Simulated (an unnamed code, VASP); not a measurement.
# SnS in two plane-wave programs

Aim: how closely do two programs agree when they are given the same cell, functional and k mesh? Of the first pair: The structure shown is the start of the unnamed-code relaxation below; VASP solves that cell, so the two are compared at the walk's first step.

Calculated with the unnamed code; plane waves, with VASP 6.6.1 beside it; PBE with D3(BJ).

## 1. The structure

Symmetry: Pnma, No. 62, orthorhombic system. The conventional cell has a = 11.149 Å, b = 3.999 Å, c = 4.222 Å, α = 90.00°, β = 90.00°, γ = 90.00°. Nearest to S lie 5 Sn at 2.64 to 3.20 Å. Nearest to Sn lie 5 S at 2.64 to 3.20 Å. Farther neighbours and most contacts between anions are not listed.

## 2. The unnamed code: relaxation, PBE with D3(BJ)

The unnamed code runs on its PAW soft_1 files.

The two programs are compared at the cell with which this relaxation starts, whose forces are those of its first step.

Input file input.yaml:

```yaml
crystal:
  lattice:
    - [11.1488401255, 0.0, 0.0]
    - [0.0, 3.9989019525, 0.0]
    - [0.0, 0.0, 4.2219309913]
  atoms:
    - { symbol: S, position: [0.8529430377, 0.25, 0.4747735457] }
    - { symbol: S, position: [0.6470569623, 0.75, 0.9747735457] }
    - { symbol: S, position: [0.3529430377, 0.25, 0.0252264543] }
    - { symbol: S, position: [0.1470569623, 0.75, 0.5252264543] }
    - { symbol: Sn, position: [0.1182957888, 0.25, 0.1127861944] }
    - { symbol: Sn, position: [0.3817042112, 0.75, 0.6127861944] }
    - { symbol: Sn, position: [0.6182957888, 0.25, 0.3872138056] }
    - { symbol: Sn, position: [0.8817042112, 0.75, 0.8872138056] }
kpoints:
  mp_grid: { grid: [4, 16, 16] }
hamiltonian:
  xc: pbe
  dispersion: d3bj
  pseudopotentials: { kind: paw, paw: { folder: soft_1 } }
scf:
  occupations: { method: gaussian, width: 0.02 }
output:
  forces: true
  stress: true
  eigenvalues: true
relax:
  adjacent_minimum: "off"
  f_tol: 0.001
  max_steps: 60
  cell: { stress_tol: 0.01, fix: [c, angles] }
```

Launch:

```sh
$ dft run input.yaml --threads 8 --pin off --max-ram 16384MiB --backend cpu --events-out ev --progress --plain --runs-dir out
```

Numbers of over 12 decimals in the logs are rounded to 6 here.

Log:

```text
Engine: dft, aarch64-unknown-linux-gnu
Pseudopotentials: kind: paw
Pseudopotential: S, paw, valence charge 6, recommended cutoff 420 eV (normal), soft_1/S.paw
Pseudopotential: Sn, paw, valence charge 14, recommended cutoff 420 eV (normal), soft_1/Sn.paw
Functional definition: PBE
  parameter kappa = 0.804
  parameter beta = 0.066725
  exchange = pbe_x(kappa = kappa, mu = beta*pi^2/3)
  correlation = pbe_c(beta = beta)
Crystal: 8 atoms, lattice volume = 188.227 Å³
Basis set: ecut = 420 eV, 3667 PW (Γ), exchange–correlation on 150×54×60 points (8 copies of the dense FFT grid, shifted against one another)
Bands: 48, of which v1, the nominal top of the filled ones, is band 40 counted from 1 (39 counted from 0)
Symmetry: 8 space group operations
Space group: Pnma (ITA 62), of the structure as read, at distance tolerance 5.7e-5 Å
k-points: 243 of 1024
Non-local potential: S, projectors of the file, l = 0: 2, l = 1: 2, l = 2: 1
Non-local potential: Sn, projectors of the file, l = 0: 2, l = 1: 2, l = 2: 2, l = 3: 1
PAW form: soft (Blöchl's): semilocal exchange-correlation on the pseudo side does not see the compensation charge
PAW one-centre angular grid: S, 110 points (default); XC on 64 Gauss nodes
PAW one-centre angular grid: Sn, 590 points (default); XC on 64 Gauss nodes
Initial density: superposition of atomic densities (chi_scale 0.1, normalization cell, long waves kept (reshape's long-wave potential 0.02 eV rms))
Initial wavefunctions: pseudopotential atomic-orbital guess
Functional: x = pbe(κ = 0.804, μ = 0.219515), c = pbe(β = 0.066725)
SCF iter   1: F=—  HF=-27711.984836 eV  |F-HF|=—  |Δ(HF+E_count)|=         —  Δρ=2.37e-2  dr2=1.26e0  ethr=3.10e-3  ⟨swp⟩=7.5  Hψ=49429  notcnv=0
preconditioner: auto → Resta (q_TF=auto, 2.366 Å⁻¹)  ε∞=3.2  [insulator: Δε(μ)=0.720 eV  Ē_g=16.411 eV  σ=0.020 eV  W_gap=1.00  n_scr=48 (ndim 8)  ℏωp=24.2 eV  f_vac=0.000  D(μ)=0.00/eV (n_scr^D=0)  ε∞_Penn≈3.2]
SCF iter   2: F=—  HF=-27711.738647 eV  |F-HF|=—  |Δ(HF+E_count)|=   2.46e-1  Δρ=1.21e-2  dr2=2.56e-1  ethr=1.58e-3  ⟨swp⟩=3.1  Hψ=24287  notcnv=0  defer=725
SCF iter   3: F=—  HF=-27711.727137 eV  |F-HF|=—  |Δ(HF+E_count)|=   1.15e-2  Δρ=3.12e-3  dr2=1.66e-2  ethr=3.20e-4  ⟨swp⟩=3.1  Hψ=20946  notcnv=0  defer=725
SCF iter   4: F=—  HF=-27711.731397 eV  |F-HF|=—  |Δ(HF+E_count)|=   4.26e-3  Δρ=4.64e-4  dr2=4.47e-4  ethr=2.07e-5  ⟨swp⟩=2.0  Hψ=15030  notcnv=0  defer=725
SCF iter   5: F=—  HF=-27711.731753 eV  |F-HF|=—  |Δ(HF+E_count)|=   3.56e-4  Δρ=1.86e-4  dr2=7.42e-5  ethr=5.58e-7  ⟨swp⟩=3.0  Hψ=21630  notcnv=0  defer=725
SCF iter   6: F=—  HF=-27711.731806 eV  |F-HF|=—  |Δ(HF+E_count)|=   5.35e-5  Δρ=4.76e-5  dr2=6.75e-6  ethr=9.27e-8  ⟨swp⟩=2.0  Hψ=16675  notcnv=0  defer=725
SCF iter   7: F=—  HF=-27711.731808 eV  |F-HF|=—  |Δ(HF+E_count)|=   1.95e-6  Δρ=8.36e-6  dr2=1.04e-7  ethr=8.43e-9  ⟨swp⟩=3.0  Hψ=20768  notcnv=0  defer=725
SCF iter   8: F=-27711.731809 eV  HF=-27711.731809 eV  |F-HF|=6.09e-9  |Δ(HF+E_count)|=   2.21e-7  Δρ=3.42e-6  dr2=2.27e-8  ethr=1.25e-10  ⟨swp⟩=12.9  Hψ=60744  notcnv=0
SCF 1 converged in 8 iterations: F = -27711.731809 eV  dr2 = 2.27e-8
  greatest PAW one-centre occupation: 0.992 electrons in one spin orbital (limit 2), on the Sn atom at site 7 (counted from 0), in its partial waves of l = 2
relax step   1: F+E_penalty+E_count = -27711.73180864 eV  Δ(F+E_penalty+E_count) = +0.000e0 eV  max|allowed force component| = 6.446e-2 eV/Å  Δτ_max = 0.0000 Å  P = +0.595 GPa  Ω = 188.227 Å³  fix = [c, alpha, beta, gamma]  reactions: c +0.921 GPa  (8 SCF iters, dr2 threshold 1.00e-7 eV, accepted)
[...]
relax step   6: F+E_penalty+E_count = -27711.73565591 eV  Δ(F+E_penalty+E_count) = -5.139e-5 eV  max|allowed force component| = 2.055e-3 eV/Å  Δτ_max = 0.0014 Å  P = +0.086 GPa  Ω = 189.341 Å³  energy of the carried Pulay correction = -1.026e-4 eV  fix = [c, alpha, beta, gamma]  reactions: c +0.259 GPa  (5 SCF iters, dr2 threshold 5.09e-9 eV, accepted)
[...]
relax step   7: F+E_penalty+E_count = -27711.73565681 eV  Δ(F+E_penalty+E_count) = -9.030e-7 eV  max|allowed force component| = 4.073e-4 eV/Å  Δτ_max = 0.0004 Å  P = +0.084 GPa  Ω = 189.357 Å³  energy of the carried Pulay correction = -1.041e-4 eV  fix = [c, alpha, beta, gamma]  reactions: c +0.253 GPa  (4 SCF iters, dr2 threshold 2.64e-10 eV, accepted)
[...]
relax step   8: F+E_penalty+E_count = -27711.73575854 eV  Δ(F+E_penalty+E_count) = -1.017e-4 eV  max|allowed force component| = 4.128e-4 eV/Å  Δτ_max = 0.0000 Å  P = +0.084 GPa  Ω = 189.357 Å³  fix = [c, alpha, beta, gamma]  reactions: c +0.253 GPa  stress off target by 3.31e-4 GPa on what of the cell is left free  SCF on the basis re-selected at this cell (its energy is not comparable with the rows above)  (5 SCF iters)
basis re-selected at this cell: Δ(F+E_penalty+E_count) = -1.017e-4 eV, ΔP = +0.000 GPa vs the last step (what re-selecting the basis moved, of the pressure what is left beyond the Pulay correction that the steps carried, after the strain that the cell walked since its last selection, with what the two solves' SCF thresholds leave and, on support functions, any second-order correction that the steps lacked; it is no m [...]
SCF converged after 5 iterations
Free energy (F): -27711.735759 eV
Harris-Foulkes:  -27711.735759 eV  (|F-HF|=1.82e-11)
Internal energy: -27711.735759 eV  (E = F + TS)
E sigma→0 (E₀):  -27711.735759 eV
Fermi energy:    9.033010 eV
--- Per-component energies (eV) ---
  E_band       = -379.521015
  E_kinetic    = 1088.050251
  E_local      = -4854.852543  (includes V_loc(G=0)·N_el)
  E_nonlocal   = 718.962094
  E_hartree    = 2322.179058
  E_xc         = -858.969907
  E_vxc        = -650.915071  (∫ρ·V_xc dr)
  E_paw        = -19907.104845  (= ΣΔE_a)
  E_vpaw       = -1325.125003  (= ΣTr[D̂ρ^β])
  E_aug_tail   = 0.001173  (compensation charges beyond the density's cutoff)
  E_ewald      = -6217.212597
  E_disp       = -2.788442  (pairwise vdW)
  E_smearing   = -0.000000  (= −TS)
  E_closure    = -0.000000  (closes the sum)
  Σ components = -27711.735759   (vs F -27711.735759, Δ=0.00e0)
--- Forces (eV/Å), atoms counted from 1 ---
  atom   1  S     -0.00041278     0.00000000     0.00013975
  atom   2  S      0.00041278     0.00000000     0.00013975
  atom   3  S     -0.00041278     0.00000000    -0.00013975
  atom   4  S      0.00041278     0.00000000    -0.00013975
  atom   5  Sn     0.00035385     0.00000000     0.00006335
  atom   6  Sn    -0.00035385     0.00000000     0.00006335
  atom   7  Sn     0.00035385     0.00000000    -0.00006335
  atom   8  Sn    -0.00035385     0.00000000    -0.00006335
  max |Σ_I F_I| component: 1.08e-19 eV/Å
--- Stress (GPa, compression-positive) ---
       -0.000331       0.000000       0.000000
        0.000000       0.000175       0.000000
        0.000000       0.000000       0.252642
  P = ⅓ Tr σ = 0.0842 GPa (0.842 kbar)
--- Band table (eV; the first three rows and the last of 243) ---
  k-point 0: bands = [... 36 lower, 6.6402, 7.2832, 7.8653, 7.9579, 9.3994, 11.7352, 11.7551, 11.8194, ... 4 higher]
  k-point 1: bands = [... 36 lower, 6.6503, 7.3888, 7.8076, 7.9795, 9.4130, 11.5821, 11.7680, 11.8050, ... 4 higher]
  k-point 2: bands = [... 36 lower, 6.6777, 7.6480, 7.6799, 7.9916, 9.4752, 11.1280, 11.8205, 11.9011, ... 4 higher]
  k-point 242: bands = [... 36 lower, 6.8657, 6.8657, 6.8657, 6.8657, 11.2256, 11.2256, 11.2256, 11.2256, ... 4 higher]
--- Relaxed structure (7 steps of the walk, 7 accepted, 1 SCFs on fresh bases) ---
  F+E_penalty+E_count = -27711.73575854 eV   max|allowed force component| = 4.128e-4 eV/Å   (the final SCF, on the basis selected at the relaxed cell)
  cell:  # Å, volume = 189.3570 Å³
    - [11.173141, 0.0, 0.0]
    - [0.0, 4.014162, 0.0]
    - [0.0, 0.0, 4.2219309913]
  atoms:
    - { symbol: S, position: [0.852791, 0.25, 0.475623] }
    - { symbol: S, position: [0.647209, 0.750000, 0.975623] }
    - { symbol: S, position: [0.352791, 0.25, 0.024377] }
    - { symbol: S, position: [0.147209, 0.750000, 0.524377] }
    - { symbol: Sn, position: [0.118712, 0.25, 0.107123] }
    - { symbol: Sn, position: [0.381288, 0.750000, 0.607123] }
    - { symbol: Sn, position: [0.618712, 0.25, 0.392877] }
    - { symbol: Sn, position: [0.881288, 0.750000, 0.892877] }
```

Elapsed: 2 min, on 8 threads of Arm Neoverse V2, shared host; peak memory 1.7 GiB.

The column dr2 measures how far the density is from self-consistency, as an energy; F and HF (Harris–Foulkes) agree once it is small.

## 3. VASP: single point, PBE with D3(BJ), start cell, pair 1

The same cell, functional, mesh and smearing now go to VASP, with its own data sets.

Lines of VASP's logs that name or quote its potential files are left out.

Input file INCAR:

```
SYSTEM = SnS
PREC = Accurate
ENCUT = 400
EDIFF = 1E-06
NELM = 120
ISMEAR = 0
SIGMA = 0.02
LREAL = .FALSE.
ALGO = Normal
GGA = PE
IVDW = 12
NBANDS = 49
LORBIT = 11
LWAVE = .FALSE.
LCHARG = .FALSE.
ISIF = 2
LASPH = .TRUE.
GGA_COMPAT = .FALSE.
EFERMI = MIDGAP
KPAR = 2
```

Input file POSCAR:

```
SnS
1.0
   11.1488400000      0.0000000000      0.0000000000
    0.0000000000      3.9989020000      0.0000000000
    0.0000000000      0.0000000000      4.2219310000
S Sn
4 4
Direct
    0.8529430865      0.2499998750      0.4747735100
    0.6470570032      0.7499998750      0.9747736285
    0.3529430865      0.2499998750      0.0252263715
    0.1470570032      0.7499998750      0.5252264900
    0.1182958048      0.2499998750      0.1127863056
    0.3817041952      0.7499998750      0.6127861872
    0.6182958048      0.2499998750      0.3872138128
    0.8817041952      0.7499998750      0.8872136944
```

Input file KPOINTS:

```
Automatic mesh
0
Gamma
4 16 16
0 0 0
```

Potentials, in the order of the species: S and Sn_d (PBE family, release 64).

Launch:

```sh
$ mpirun -np 2 vasp_std
```

Log:

```text
[banner, memory and clock lines left out]
running    2 mpi-ranks, on    1 nodes
 distrk:  each k-point on    1 cores,    2 groups
 distr:  one band on    1 cores,    1 groups

 POSCAR found type information on POSCAR S Sn
 POSCAR found :  2 types and       8 ions
 LDA part: xc-table for (Slater+PW92), standard interpolation
 POSCAR, INCAR and KPOINTS ok, starting setup
 FFT: planning ... GRIDC
 FFT: planning ... GRID_SOFT
 FFT: planning ... GRID
 WAVECAR not read
 entering main loop
       N       E                     dE             d eps       ncg     rms          rms(c)
DAV:   1     0.825426438127E+03    0.82543E+03   -0.32163E+04 25345   0.190E+03
DAV:   2     0.107642154386E+03   -0.71778E+03   -0.69544E+03 23918   0.554E+02
DAV:   3    -0.271747401139E+02   -0.13482E+03   -0.12880E+03 28891   0.197E+02
DAV:   4    -0.362390243634E+02   -0.90643E+01   -0.89212E+01 28284   0.526E+01
DAV:   5    -0.365978132921E+02   -0.35879E+00   -0.35803E+00 29154   0.107E+01    0.120E+01
DAV:   6    -0.353270891858E+02    0.12707E+01   -0.27113E+00 33180   0.799E+00    0.802E+00
DAV:   7    -0.353407966951E+02   -0.13708E-01   -0.10117E+00 30944   0.352E+00    0.271E+00
DAV:   8    -0.353287753162E+02    0.12021E-01   -0.11975E-01 32413   0.209E+00    0.488E-01
DAV:   9    -0.353289384656E+02   -0.16315E-03   -0.14345E-02 29776   0.723E-01    0.141E-01
DAV:  10    -0.353291034759E+02   -0.16501E-03   -0.11694E-03 30416   0.165E-01    0.968E-02
DAV:  11    -0.353291963352E+02   -0.92859E-04   -0.34368E-04 33279   0.102E-01    0.283E-02
DAV:  12    -0.353291882742E+02    0.80610E-05   -0.64649E-05 31278   0.406E-02    0.113E-02
DAV:  13    -0.353291906957E+02   -0.24215E-05   -0.75921E-06 23100   0.128E-02    0.416E-03
DAV:  14    -0.353291908299E+02   -0.13426E-06   -0.67748E-07 17216   0.605E-03
   1 F= -.38133985E+02 E0= -.38133985E+02  d E =-.204436-128
```

Hardware: 2 MPI ranks of Intel Xeon at 2.80GHz (Skylake/Cascade Lake), shared host.

(Continued in part 2 of 2.)

[Lines on the potential files, build, host, timing and source positions are cut from VASP's logs without a mark.]

[Logs are printed without paths, hosts, clocks, repeated set-up lines and the standing remarks that a program may print on its own settings, such as how far it seeks lower states.]

[Hosts, paths, dates, database ids (printed as entryN), source tags and the programs' standing remarks are cut or masked in the printed files.]

[VASP runs that did not converge can be left out without a line of their own.]
